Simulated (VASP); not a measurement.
# ZrOs (Cmmm) in VASP: further runs, part 2 of 2

VASP 6.6.1. Earlier steps stand in the parts before.

**3. Single point, r2SCAN (strain +0.0050 x Voigt [0, 0, 0, 0, 1, 0])**

File POSCAR:

```
ZrOs
1.0
    3.2630000000      0.0000000000      0.0081575000
    0.0000000000      3.2630000000      0.0000000000
    0.0081575000      0.0000000000      3.2630000000
Zr Os
1 1
Direct
    0.5000000000      0.5000000000      0.5000000000
    0.0000000000      0.0000000000      0.0000000000
```

File INCAR.step1:

```
PREC = Accurate ; ENCUT = 520
ISMEAR = 0 ; SIGMA = 0.15
LREAL = False ; LASPH = True
NELM = 100 ; NBANDS = 17
GGA = PE ; ALGO = Normal
EDIFF = 1E-4 ; LWAVE = True
LCHARG = False
```

File INCAR.step2:

```
PREC = Accurate ; ENCUT = 520
EDIFF = 1E-6 ; ISMEAR = 0
SIGMA = 0.15 ; LREAL = False
LASPH = True ; NELM = 100
ALGO = Normal ; ISIF = 2
LWAVE = False ; LCHARG = False
METAGGA = R2SCAN ; LMIXTAU = True
NBANDS = 17 ; ISTART = 1
```

File KPOINTS:

```
Automatic mesh
0
Gamma
  14 14 14
```

Potentials or basis: VASP PAW PBE potentials, release 64 (Zr_sv, Os).

The run is started by

```sh
> cat potpaw_PBE.64/Zr_sv/POTCAR potpaw_PBE.64/Os/POTCAR > POTCAR
> cp INCAR.step1 INCAR
> mpirun -np 1 vasp_std > vasp.out
> cp INCAR.step2 INCAR
> mpirun -np 1 vasp_std > vasp.out
```

OUTCAR:

```text
PREC = Accurate
   ENCUT = 520
   EDIFF = 1E-6
   ISMEAR = 0
   LREAL = False
   LASPH = True
   NELM = 100
   ISIF = 2
   METAGGA = R2SCAN
   ISTART = 1

 ion  position               nearest neighbor table
   1  0.500  0.500  0.500-   2 2.82   2 2.82   2 2.82   2 2.82   2 2.83   2 2.83   2 2.83   2 2.83

   2  0.000  0.000  0.000-   1 2.82   1 2.82   1 2.82   1 2.82   1 2.83   1 2.83   1 2.83   1 2.83

  LATTYP: Found a base centered orthorhombic cell.
 ALAT       =     4.6030424069
 B/A-ratio  =     1.0050125313
 C/A-ratio  =     0.7088789786

  Lattice vectors:

 A1 = (  -3.2630000000,   0.0000000000,  -0.0081575000)
 A2 = (   0.0081575000,   0.0000000000,   3.2630000000)
 A3 = (   0.0000000000,   3.2630000000,   0.0000000000)

Analysis of symmetry for initial positions (statically):
=====================================================================
 Subroutine PRICEL returns:
 Original cell was already a primitive cell.

 Routine SETGRP: Setting up the symmetry group for a
 base centered orthorhombic supercell.

 Subroutine GETGRP returns: Found  8 space group operations
 (whereof  8 operations were pure point group operations)
[... 158 lines left out ...]
  ext. energy  EPLUGINS =         0.00000000
  ---------------------------------------------------
  free energy    TOTEN  =       -77.08472739 eV

  energy without entropy =      -77.08114433  energy(sigma->0) =      -77.08293586

 E-fermi :   9.8140     XC(G=0): -13.7105

 val. band max:        9.8111257357   @ k =   0.3571   0.0000   0.0714
 cond. band min:       9.8230069437   @ k =   0.5000   0.0000   0.1429
 fundamental gap:      0.0118812081
 Fermi energy:         9.8139526789

 k-point     1 :       0.0000    0.0000    0.0000
  band No.  band energies     occupation
      1     -40.7247      2.00000
      2     -17.8743      2.00000
      3     -17.8725      2.00000
      4     -17.8706      2.00000
      5       1.3801      2.00000
      6       4.4354      2.00000
[... 457 lines left out ...]
      4     -17.8405      2.00000
      5       4.7560      2.00000
      6       5.8057      2.00000
[... 9 lines left out ...]
     16      15.8134      0.00000
     17      23.3252      0.00000

 [... further k-points ...]
[... 5 lines left out ...]
  --------------------------------------------------------------------------------------
  -------------------------------------------------------------------------------------
  Total        0.4595304      0.4600317      0.4595304      0.0000000      0.0000000     -0.1097126
  in kB       21.1922152     21.2153335     21.1922152      0.0000000      0.0000000     -5.0596266
  external PRESSURE =      21.1999213 kB  Pullay stress =       0.0000000 kB

 VOLUME and BASIS-vectors are now :
 -----------------------------------------------------------------------------
  energy-cutoff  :      520.00
  volume of cell :       34.74
      direct lattice vectors                 reciprocal lattice vectors
     3.263000000  0.000000000  0.008157500     0.306468357  0.000000000 -0.000766171
     0.000000000  3.263000000  0.000000000     0.000000000  0.306466442  0.000000000
     0.008157500  0.000000000  3.263000000    -0.000766171  0.000000000  0.306468357

 POSITION                                       TOTAL-FORCE (eV/Angst)
 -----------------------------------------------------------------------------------
      1.63558      1.63150      1.63558         0.000000      0.000000      0.000000
      0.00000      0.00000      0.00000        -0.000000      0.000000      0.000000
 -----------------------------------------------------------------------------------
    total drift:                                0.000000     -0.000000     -0.000000

  FREE ENERGIE OF THE ION-ELECTRON SYSTEM (eV)
  ---------------------------------------------------
  free  energy   TOTEN  =       -77.0847273924 eV

  energy  without entropy=      -77.0811443301  energy(sigma->0) =      -77.08293586
```

OUTCAR.step1:

```text
PREC = Accurate
   ENCUT = 520
   ISMEAR = 0
   LREAL = False
   LASPH = True
[... 704 lines left out ...]
      1.63558      1.63150      1.63558         0.000000      0.000000      0.000000
      0.00000      0.00000      0.00000        -0.000000      0.000000      0.000000
 -----------------------------------------------------------------------------------
    total drift:                                0.000000     -0.000000     -0.000000

  FREE ENERGIE OF THE ION-ELECTRON SYSTEM (eV)
  ---------------------------------------------------
  free  energy   TOTEN  =       -20.8982920774 eV

  energy  without entropy=      -20.8947513797  energy(sigma->0) =      -20.89652173
```

OSZICAR.step1:

```text
N       E                     dE             d eps       ncg     rms          rms(c)
DAV:   1     0.150771335169E+03    0.15077E+03   -0.10620E+04 16184   0.116E+03
DAV:   2    -0.124047702564E+02   -0.16318E+03   -0.15570E+03 17481   0.349E+02
DAV:   3    -0.214598855077E+02   -0.90551E+01   -0.89290E+01 25413   0.679E+01
DAV:   4    -0.217942368773E+02   -0.33435E+00   -0.33327E+00 18626   0.878E+00
DAV:   5    -0.218015928270E+02   -0.73559E-02   -0.73538E-02 22626   0.129E+00    0.191E+01
DAV:   6    -0.210910170934E+02    0.71058E+00   -0.93093E-01 16571   0.751E+00    0.802E+00
DAV:   7    -0.209180316740E+02    0.17299E+00   -0.60627E-01 18627   0.577E+00    0.181E+00
DAV:   8    -0.208984893448E+02    0.19542E-01   -0.12056E-01 22168   0.242E+00    0.828E-01
DAV:   9    -0.208982194365E+02    0.26991E-03   -0.11548E-02 18102   0.101E+00    0.743E-02
DAV:  10    -0.208982920774E+02   -0.72641E-04   -0.27212E-04 18989   0.140E-01
   1 F= -.20898292E+02 E0= -.20896522E+02  d E =-.354070E-02
```

Run time: 4 min. Hardware: 1 thread of Intel Xeon Platinum 8488C (Sapphire Rapids), shared host; peak memory 0.38 GiB.

Results:

```yaml
Free_energy: -77.0847 eV
Pressure: 2.1 GPa
Band_gap_on_the_k_mesh: zero (bands 10 and 11 overlap by 1.62 eV)
```

Levels at points of the mesh, in eV from the Fermi level:
```
           k point  band 7  band 8  band 9  band 10  band 11  band 12  band 13  band 14
(0.00, 0.00, 0.00)   -5.38   -1.78   -1.75    -1.72     2.40     2.40     5.37     5.40
(0.50, 0.00, 0.00)   -3.61   -1.90   -1.90    -1.03    -0.86     1.06     1.06     1.18
(0.00, 0.50, 0.00)   -3.61   -1.90   -1.89    -1.03    -0.86     1.05     1.07     1.18
(0.50, 0.50, 0.00)   -3.54   -3.54    0.67     0.73     1.10     1.10     2.98     5.36
(0.50, 0.00, 0.50)   -3.55   -3.53    0.67     0.73     1.06     1.15     2.98     5.36
(0.50, 0.50, 0.50)   -3.17   -2.30   -2.29    -2.27     0.77     0.77     4.15     5.54
```

Caveat: the cell differs from its parent crystal (strain +0.0050 x Voigt [0, 0, 0, 0, 1, 0]); the PAW data sets were made with another functional, which shifts forces and pressure a little; spin-orbit coupling is left out, which moves the levels of the heavy elements.
